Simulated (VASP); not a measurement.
## KCeS2: pressure against volume, fitted and tested on a withheld row

System: KCeS2, 1 K, 1 Ce and 2 S in the cell, space group R-3m. From the study “KCeS2: structure and properties in VASP”.

Method: PBEsol, DFT+U (Ce f 6 eV), spin-polarised from a ferromagnetic start; plane waves and PAW (K_sv, Ce, S) (VASP 6.6.1). Settings shared by all rows: PAW datasets (K_sv, Ce, S), PAW release PBE 64, 7×7×7 k-mesh, ENCUT 400 eV, ISMEAR 0, SIGMA 0.05 eV, starting moments -0 0.992 -0.01 -0.01 μB. The run is spin-polarised, with a total moment of 1.00 μB a cell. Spin-orbit coupling is left out, and with elements this heavy it would split and shift bands near the edges, and it can change the kind of a small gap. Only the typed magnetic starts were tried, so the magnetic ground state may differ and with it the other results. No search among competing phases was made, and a listed structure need not be the one stable at ambient conditions. All values are for a static lattice at zero temperature.

Each row is one run; the cell is scaled evenly and the fractional positions agree within 0.0002.

Results; the value marked ? is withheld:

| volume (Å³/atom) | pressure (GPa) |
| --- | --- |
| 26.16 | 3.824 |
| 26.716 | 2.414 |
| 27.273 | 1.155 |
| 27.829 | 0.017 |
| 28.386 | ? |
| 28.942 | -1.931 |
| 29.499 | -2.760 |

Q: Fit the rows given and predict the pressure at volume = 28.386 Å³/atom.

**Law.** The bulk modulus is B = −dP/d ln V, and it changes with volume, so the pressure is fitted as a parabola in u = ln(V/27.829). In symbols, P = c0 + c1 u + c2 u², with pressure in GPa.

**Fit.** Least squares on 6 rows gives c0 = 0.013115, c1 = -54.3015 and c2 = 116.657.

| volume (Å³/atom) | u | computed | fit | computed − fit |
| --- | --- | --- | --- | --- |
| 26.16 | -0.061847 | 3.824 | 3.8177 | 0.0063 |
| 26.716 | -0.040816 | 2.414 | 2.4238 | -0.0098 |
| 27.273 | -0.020181 | 1.155 | 1.1565 | -0.0015 |
| 27.829 | 0 | 0.017 | 0.0131 | 0.0039 |
| 28.942 | 0.039215 | -1.931 | -1.9369 | 0.0059 |
| 29.499 | 0.058278 | -2.760 | -2.7553 | -0.0047 |

At V = 27.829, where u = 0, the slope gives B = −dP/d ln V = 54.3 GPa. The fit crosses zero pressure at u = 2.4e-4, V = 27.84 Å³/atom.

Shape and fractional positions are held, so this modulus can lie above that of a cell free to relax.

**Prediction.** At volume = 28.386 Å³/atom, u = 0.019817, so the law predicts -1.0172 GPa. The computed value is -1.007 GPa, 0.0102 above the prediction (1.0 % of it). The row lies between fitted rows, so this is an interpolation. The miss is 1.7 times the rms residual of the fit, 0.0059.

Wall times in the study that this comes from, which may hold more runs than are used here (VASP, SCF, PBEsol+U, spin-polarised, KCeS2, 4 atoms, k-mesh 7×7×7, cutoff 400 eV): 7 runs, 6.2 to 9.1 min each, on 8 MPI ranks of Intel Xeon Platinum 8259CL at 2.50GHz (Skylake/Cascade Lake), shared host.

[Hosts, paths, dates, database ids (printed as entryN), source tags and the programs' standing remarks are cut or masked in the printed files.]

[A measured line is paired with the nearest computed mode of its activity, which favours agreement.]

[In band tables of VASP the shares of atoms and orbitals are scaled to a sum of 1 inside the atoms' spheres.]
